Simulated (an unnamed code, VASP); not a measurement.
# LaFePO in two plane-wave programs

Wanted: the spread between two codes on one cell, functional and k mesh. The two relaxations start from unlike cells of this crystal (the structure described is the unnamed code's start), so only their ends are compared.

Main program and level: unnamed code; plane waves, with VASP 6.6.1 beside it; PBE.

**1. Starting point**

The structure is tetragonal, space group P4/nmm (No. 129). Conventional cell: a = 4.069 Å, b = 4.069 Å, c = 9.085 Å, α = 90.00°, β = 90.00°, γ = 90.00°. Nearest to La lie 4 O at 2.38 Å. Nearest to Fe lie 4 P at 2.53 Å. P has 4 Fe at 2.53 Å nearest. Nearest to O lie 4 La at 2.38 Å. Farther neighbours and most contacts between anions are not listed.

Structure file:

```cif
data_structure
_symmetry_space_group_name_H-M 'P 1'
_symmetry_Int_Tables_number 1
_cell_length_a 4.0689
_cell_length_b 4.0689
_cell_length_c 9.0850
_cell_angle_alpha 90.000
_cell_angle_beta 90.000
_cell_angle_gamma 90.000
_cell_volume 150.41
loop_
_atom_site_label
_atom_site_type_symbol
_atom_site_fract_x
_atom_site_fract_y
_atom_site_fract_z
_atom_site_occupancy
La1 La 0.50000 0.00000 0.13515 1
La2 La 0.00000 0.50000 0.86485 1
Fe3 Fe 0.00000 0.00000 0.50000 1
Fe4 Fe 0.50000 0.50000 0.50000 1
P5 P 0.50000 0.00000 0.66575 1
P6 P 0.00000 0.50000 0.33425 1
O7 O 0.00000 0.00000 0.00000 1
O8 O 0.50000 0.50000 0.00000 1
```

**2. VASP: relaxation of cell and atoms, PBE**

The relaxed volume is the usual yardstick between codes: in a stiff, nearly cubic crystal its relative difference is about their pressure difference at one cell divided by the bulk modulus.

Lines of VASP's logs that name or quote its potential files are left out.

Input file INCAR:

```
SYSTEM = LaFePO
PREC = Accurate
ENCUT = 600
EDIFF = 1E-07
NELM = 200
ISMEAR = -1
SIGMA = 0.1
LREAL = .FALSE.
ALGO = Normal
GGA = PE
NBANDS = 42
ISPIN = 2
MAGMOM = 0 0 0 -0 -0 -0 -0 0
LASPH = .TRUE.
LMAXMIX = 6
AMIX = 0.2
BMIX = 1E-04
AMIX_MAG = 0.8
BMIX_MAG = 1E-04
LORBIT = 11
LWAVE = .FALSE.
LCHARG = .FALSE.
ISIF = 3
IBRION = 2
NSW = 80
EDIFFG = -0.005
GGA_COMPAT = .FALSE.
NELMIN = 4
KPAR = 2
```

Input file POSCAR:

```
LaFePO
1.0
    3.9312117160      0.0000000000      0.0000000000
    0.0000000000      3.9312117160      0.0000000000
    0.0000000000      0.0000000000      8.4960998024
La Fe P O
2 2 2 2
Direct
    0.4999998771      0.0000000000      0.1513854138
    0.9999998771      0.5000000000      0.8486145862
    0.9999998771      0.0000000000      0.5000000000
    0.4999998771      0.5000000000      0.5000000000
    0.4999998771      0.0000000000      0.6240888095
    0.9999998771      0.5000000000      0.3759111905
    0.9999998771      0.0000000000      0.0000000000
    0.4999998771      0.5000000000      0.0000000000
```

Input file KPOINTS:

```
Automatic mesh
0
Gamma
8 8 4
0 0 0
```

PAW data sets: La, Fe, P and O (PBE family, release 64).

Run with:

```sh
$ mpirun -np 2 vasp_std
```

Numbers of over 12 decimals in the logs are rounded to 6 here.

The log of the run:

```text
[banner, memory and clock lines left out]
running    2 mpi-ranks, on    1 nodes
 distrk:  each k-point on    1 cores,    2 groups
 distr:  one band on    1 cores,    1 groups

 POSCAR found type information on POSCAR LaFeP O
 POSCAR found :  4 types and       8 ions
 LDA part: xc-table for (Slater+PW92), standard interpolation
 POSCAR, INCAR and KPOINTS ok, starting setup
 FFT: planning ... GRIDC
 FFT: planning ... GRID_SOFT
 FFT: planning ... GRID
 WAVECAR not read
 entering main loop
       N       E                     dE             d eps       ncg     rms          rms(c)
DAV:   1     0.664822290500E+03    0.66482E+03   -0.24624E+04  7664   0.229E+03
DAV:   2     0.125199466910E+03   -0.53962E+03   -0.49608E+03  8728   0.410E+02
DAV:   3    -0.459169659560E+02   -0.17112E+03   -0.16361E+03 11668   0.218E+02
DAV:   4    -0.713767968915E+02   -0.25460E+02   -0.24473E+02 13076   0.895E+01
DAV:   5    -0.735157735648E+02   -0.21390E+01   -0.20852E+01 14186   0.259E+01    0.315E+01
DAV:   6    -0.829111766884E+02   -0.93954E+01   -0.32096E+02 13800   0.110E+02    0.495E+01
DAV:   7    -0.621191596992E+02    0.20792E+02   -0.13336E+02 13194   0.930E+01    0.110E+01
DAV:   8    -0.634402506880E+02   -0.13211E+01   -0.30874E+01 13536   0.283E+01    0.922E+00
DAV:   9    -0.629553517349E+02    0.48490E+00   -0.94064E+00 13494   0.177E+01    0.495E+00
DAV:  10    -0.628309652148E+02    0.12439E+00   -0.11326E+00 13918   0.797E+00    0.341E+00
DAV:  11    -0.628095939444E+02    0.21371E-01   -0.41091E-01 14224   0.473E+00    0.178E+00
DAV:  12    -0.628069510220E+02    0.26429E-02   -0.10480E-01 14664   0.215E+00    0.789E-01
DAV:  13    -0.628035726267E+02    0.33784E-02   -0.40405E-02 13200   0.178E+00    0.271E-01
DAV:  14    -0.628048964575E+02   -0.13238E-02   -0.18567E-02 14168   0.865E-01    0.366E-01
DAV:  15    -0.628025666830E+02    0.23298E-02   -0.14541E-02 13704   0.690E-01    0.116E-01
DAV:  16    -0.628026441787E+02   -0.77496E-04   -0.19349E-03 13592   0.253E-01    0.572E-02
DAV:  17    -0.628026407410E+02    0.34377E-05   -0.44090E-04 13736   0.163E-01    0.437E-02
DAV:  18    -0.628026364939E+02    0.42471E-05   -0.11440E-04 12384   0.824E-02    0.315E-02
DAV:  19    -0.628026297590E+02    0.67349E-05   -0.48128E-05 13768   0.387E-02    0.163E-02
DAV:  20    -0.628026270368E+02    0.27222E-05   -0.20759E-05 14560   0.297E-02    0.431E-03
DAV:  21    -0.628026273952E+02   -0.35842E-06   -0.29912E-06 13160   0.120E-02    0.292E-03
DAV:  22    -0.628026273203E+02    0.74979E-07   -0.64223E-07 12552   0.575E-03
   1 F= -.62802627E+02 E0= -.62746948E+02  d E =-.628026E+02  mag=    -0.0000
 curvature:   0.00 expect dE= 0.000E+00 dE for cont linesearch  0.000E+00
 trial: gam= 0.00000 g(F)=  0.274E-05 g(S)=  0.194E-04 ort = 0.000E+00 (trialstep = 0.100E+01)
 search vector abs. value=  0.222E-04
 bond charge predicted
       N       E                     dE             d eps       ncg     rms          rms(c)
DAV:   1    -0.628027694845E+02   -0.14209E-03   -0.36286E-03 11528   0.494E-01    0.992E-02
DAV:   2    -0.628027190127E+02    0.50472E-04   -0.90903E-04 14024   0.333E-01    0.649E-02
DAV:   3    -0.628026495375E+02    0.69475E-04   -0.27386E-04 13736   0.193E-01    0.391E-02
DAV:   4    -0.628026298119E+02    0.19726E-04   -0.22263E-04 12928   0.881E-02    0.159E-02
DAV:   5    -0.628026242872E+02    0.55246E-05   -0.31338E-05 14784   0.500E-02    0.865E-03
DAV:   6    -0.628026235072E+02    0.78009E-06   -0.37499E-05 14056   0.326E-02    0.810E-03
DAV:   7    -0.628026224681E+02    0.10391E-05   -0.65923E-06 14088   0.164E-02    0.501E-03
DAV:   8    -0.628026222727E+02    0.19540E-06   -0.11197E-06 12544   0.554E-03    0.378E-03
DAV:   9    -0.628026210654E+02    0.12073E-05   -0.19476E-06 14096   0.944E-03    0.233E-03
DAV:  10    -0.628026210050E+02    0.60363E-07   -0.43997E-07 10904   0.590E-03
   2 F= -.62802621E+02 E0= -.62746878E+02  d E =0.631525E-05  mag=     0.0000
 trial-energy change:    0.000006  1 .order    0.000003   -0.000022    0.000027
 step:   0.3462(harm=  0.4467)  dis= 0.00009  next Energy=   -62.802631 (dE=-0.368E-05)
 bond charge predicted
       N       E                     dE             d eps       ncg     rms          rms(c)
DAV:   1    -0.628026903191E+02   -0.69254E-04   -0.15513E-03 11312   0.324E-01    0.647E-02
DAV:   2    -0.628026688581E+02    0.21461E-04   -0.38558E-04 13968   0.218E-01    0.421E-02
DAV:   3    -0.628026391179E+02    0.29740E-04   -0.11400E-04 13528   0.127E-01    0.254E-02
DAV:   4    -0.628026308040E+02    0.83139E-05   -0.95587E-05 12976   0.583E-02    0.104E-02
DAV:   5    -0.628026286818E+02    0.21222E-05   -0.13709E-05 14656   0.334E-02    0.558E-03
DAV:   6    -0.628026291042E+02   -0.42242E-06   -0.16249E-05 14048   0.215E-02    0.538E-03
DAV:   7    -0.628026287693E+02    0.33490E-06   -0.28174E-06 14048   0.108E-02    0.332E-03
DAV:   8    -0.628026288956E+02   -0.12623E-06   -0.40073E-07  9304   0.352E-03    0.258E-03
DAV:   9    -0.628026297708E+02   -0.87523E-06   -0.14066E-06 13528   0.720E-03    0.180E-03
DAV:  10    -0.628026296539E+02    0.11692E-06   -0.18802E-07  7472   0.435E-03    0.108E-03
DAV:  11    -0.628026296487E+02    0.51159E-08   -0.37239E-07  8640   0.341E-03
   3 F= -.62802630E+02 E0= -.62746928E+02  d E =-.232848E-05  mag=     0.0000
 curvature:  -0.22 expect dE=-0.538E-06 dE for cont linesearch -0.307E-07
 trial: gam= 0.03232 g(F)=  0.159E-05 g(S)=  0.905E-06 ort = 0.178E-05 (trialstep = 0.869E+00)
 search vector abs. value=  0.263E-05
 reached required accuracy - stopping structural energy minimisation
```

From OUTCAR (step 2):

```text
ion  position               nearest neighbor table
   1  0.500  0.000  0.151-   7 2.35   8 2.35   8 2.35   7 2.35
   2  1.000  0.500  0.849-   7 2.35   8 2.35   7 2.35   8 2.35
   3  1.000  0.000  0.500-   5 2.23   6 2.23   6 2.23   5 2.23   4 2.78   4 2.78   4 2.78   4 2.78

  LATTYP: Found a simple tetragonal cell.
 ALAT       =     3.9312117160
 C/A-ratio  =     2.1611911075

 Subroutine GETGRP returns: Found 16 space group operations
 (whereof  8 operations were pure point group operations)

The static configuration has the point symmetry D_2d.
 The point group associated with its full space group is D_4h.

 Found     45 irreducible k-points:

   k-points           NKPTS =     45   k-points in BZ     NKDIM =     45   number of bands    NBANDS=     42

   dimension x,y,z NGX =    32 NGY =   32 NGZ =   70
   dimension x,y,z NGXF=    64 NGYF=   64 NGZF=  140

   ENCUT  =  600.0 eV  44.10 Ry    6.64 a.u.   7.85  7.85 16.97*2*pi/ulx,y,z

   NELECT =      60.0000    total number of electrons

 k-points in reciprocal lattice and weights: Automatic mesh
   0.00000000  0.00000000  0.00000000       0.004
   0.12500000  0.00000000  0.00000000       0.016
   0.25000000  0.00000000  0.00000000       0.016
   0.37500000  0.00000000  0.00000000       0.016
   0.50000000  0.00000000  0.00000000       0.008
   0.12500000  0.12500000  0.00000000       0.016
   0.25000000  0.12500000  0.00000000       0.031
   0.37500000  0.12500000  0.00000000       0.031
   0.50000000  0.12500000  0.00000000       0.016
[...]
0.50000000  0.37500000  0.50000000       0.016
   0.50000000  0.50000000  0.50000000       0.004

 average (electrostatic) potential at core
       1 -95.3310       2 -95.3310       3 -41.3670       4 -41.3670       5 -80.8195
       6 -80.8195       7 -67.4634       8 -67.4634

 E-fermi :   7.6954

 spin component 1
 k-point     1 :       0.0000    0.0000    0.0000
  band No.  band energies     occupation
    ...
     24       5.0770      1.00000
     25       5.0770      1.00000
     26       6.8309      0.99982
     27       7.2549      0.98793
     28       7.6451      0.62309
     29       7.7560      0.35298
     30       7.7560      0.35298
     31       8.1476      0.01074
     32       9.2173      0.00000
     33       9.8364      0.00000
    ...

 k-point     2 :       0.1250    0.0000    0.0000
  band No.  band energies     occupation
    ...
     26       6.8358      0.99982
     27       7.1527      0.99562
     28       7.5049      0.87047
     29       7.5583      0.79758
     30       7.6717      0.55900
     31       8.3382      0.00161
     32       9.3050      0.00000
     33       9.5445      0.00000
     34      10.0096      0.00000
     35      10.3699      0.00000
    ...

 k-point     3 :       0.2500    0.0000    0.0000
  band No.  band energies     occupation
    ...
     26       6.7393      0.99993
     27       6.8741      0.99973
     28       7.1974      0.99317
     29       7.2255      0.99098
     30       7.6728      0.55622
     31       8.6427      0.00008
     32       8.9943      0.00000
     33       9.3168      0.00000
     34      10.0058      0.00000
     35      10.2325      0.00000
    ...

 k-point     4 :       0.3750    0.0000    0.0000
  band No.  band energies     occupation
    ...
     26       6.5329      0.99999
     27       6.5530      0.99999
     28       6.7595      0.99991
     29       7.1203      0.99683
     30       7.4693      0.90559
     31       8.8758      0.00001
     32       8.9386      0.00000
     33       9.2374      0.00000
     34       9.5984      0.00000
     35      10.3134      0.00000
    ...

 k-point     5 :       0.5000    0.0000    0.0000
  band No.  band energies     occupation
    ...
     26       6.2870      1.00000
     27       6.4187      1.00000
     28       6.4187      1.00000
     29       7.2110      0.99219
     30       7.2110      0.99219
     31       9.0702      0.00000
     32       9.0702      0.00000
     33       9.2405      0.00000
     34       9.2405      0.00000
     35      10.4224      0.00000
    ...

 k-point     6 :       0.1250    0.1250    0.0000
  band No.  band energies     occupation
    ...
     26       6.8449      0.99980
     27       7.0776      0.99793
     28       7.3246      0.97605
     29       7.4113      0.94483
     30       7.6756      0.54941
     31       8.3632      0.00126
     32       9.3370      0.00000
     33       9.3560      0.00000
     34       9.8700      0.00000
     35      10.1719      0.00000
    ...

  Total       -0.0061470     -0.0061470      0.0086361      0.0000000      0.0000000      0.0000000
  in kB       -0.0749918     -0.0749918      0.1053580      0.0000000      0.0000000      0.0000000
  external PRESSURE =      -0.0148752 kB  Pullay stress =       0.0000000 kB

  energy-cutoff  :      600.00
  volume of cell :      131.33
      direct lattice vectors                 reciprocal lattice vectors
     3.931436542  0.000000000 -0.000000000     0.254359949  0.000000000 -0.000000000
     0.000000000  3.931436542  0.000000000     0.000000000  0.254359949  0.000000000
     0.000000000  0.000000000  8.496834874     0.000000000  0.000000000  0.117690883

 POSITION                                       TOTAL-FORCE (eV/Angst)
 -----------------------------------------------------------------------------------
      1.96572      0.00000      1.28628         0.000000      0.000000     -0.003055
      3.93144      1.96572      7.21056        -0.000000      0.000000      0.003055
      3.93144      0.00000      4.24842         0.000000      0.000000      0.000000
      1.96572      1.96572      4.24842         0.000000      0.000000      0.000000
      1.96572      0.00000      5.30287         0.000000      0.000000      0.002665
      3.93144      1.96572      3.19397         0.000000      0.000000     -0.002665
      3.93144      0.00000      8.49683         0.000000      0.000000      0.000000
      1.96572      1.96572      8.49683        -0.000000      0.000000      0.000000
 -----------------------------------------------------------------------------------
    total drift:                                0.001725     -0.000000      0.000000

  FREE ENERGIE OF THE ION-ELECTRON SYSTEM (eV)
  ---------------------------------------------------
  free  energy   TOTEN  =       -62.8026296487 eV

  energy  without entropy=      -62.6912259071  energy(sigma->0) =      -62.74692778

 reached required accuracy - stopping structural energy minimisation

 total charge
# of ion       s       p       d       f       tot
--------------------------------------------------
    1        2.021   5.680   0.688   0.248   8.637
    2        2.021   5.680   0.688   0.248   8.637
    3        0.432   0.537   6.521   0.000   7.490
    4        0.432   0.537   6.521   0.000   7.490
    5        1.026   1.482   0.000   0.000   2.509
    6        1.026   1.482   0.000   0.000   2.509
    7        1.569   3.478   0.000   0.000   5.047
    8        1.569   3.478   0.000   0.000   5.047
--------------------------------------------------
tot         10.096  22.356  14.418   0.496  47.365

 magnetization (x)
# of ion       s       p       d       f       tot
--------------------------------------------------
    1        0.000   0.000  -0.000  -0.000  -0.000
    2        0.000   0.000  -0.000  -0.000  -0.000
    3       -0.000  -0.000   0.000   0.000   0.000
    4       -0.000  -0.000   0.000   0.000   0.000
    5       -0.000  -0.000   0.000   0.000  -0.000
    6       -0.000  -0.000   0.000   0.000  -0.000
    7       -0.000   0.000   0.000   0.000   0.000
    8       -0.000   0.000   0.000   0.000   0.000
--------------------------------------------------
tot         -0.000   0.000  -0.000  -0.000   0.000

[... 1 further part left out ...]
```

This run allows spin, but its moments start at zero, where symmetry between the spins tends to hold them, although Fe can carry a moment.

(Continued in part 2 of 2.)

[Lines on the potential files, build, host, timing and source positions are cut from VASP's logs without a mark.]

[Logs are printed without paths, hosts, clocks, repeated set-up lines and the standing remarks that a program may print on its own settings, such as how far it seeks lower states.]

[Hosts, paths, dates, database ids (printed as entryN), source tags and the programs' standing remarks are cut or masked in the printed files.]

[VASP runs that did not converge can be left out without a line of their own.]
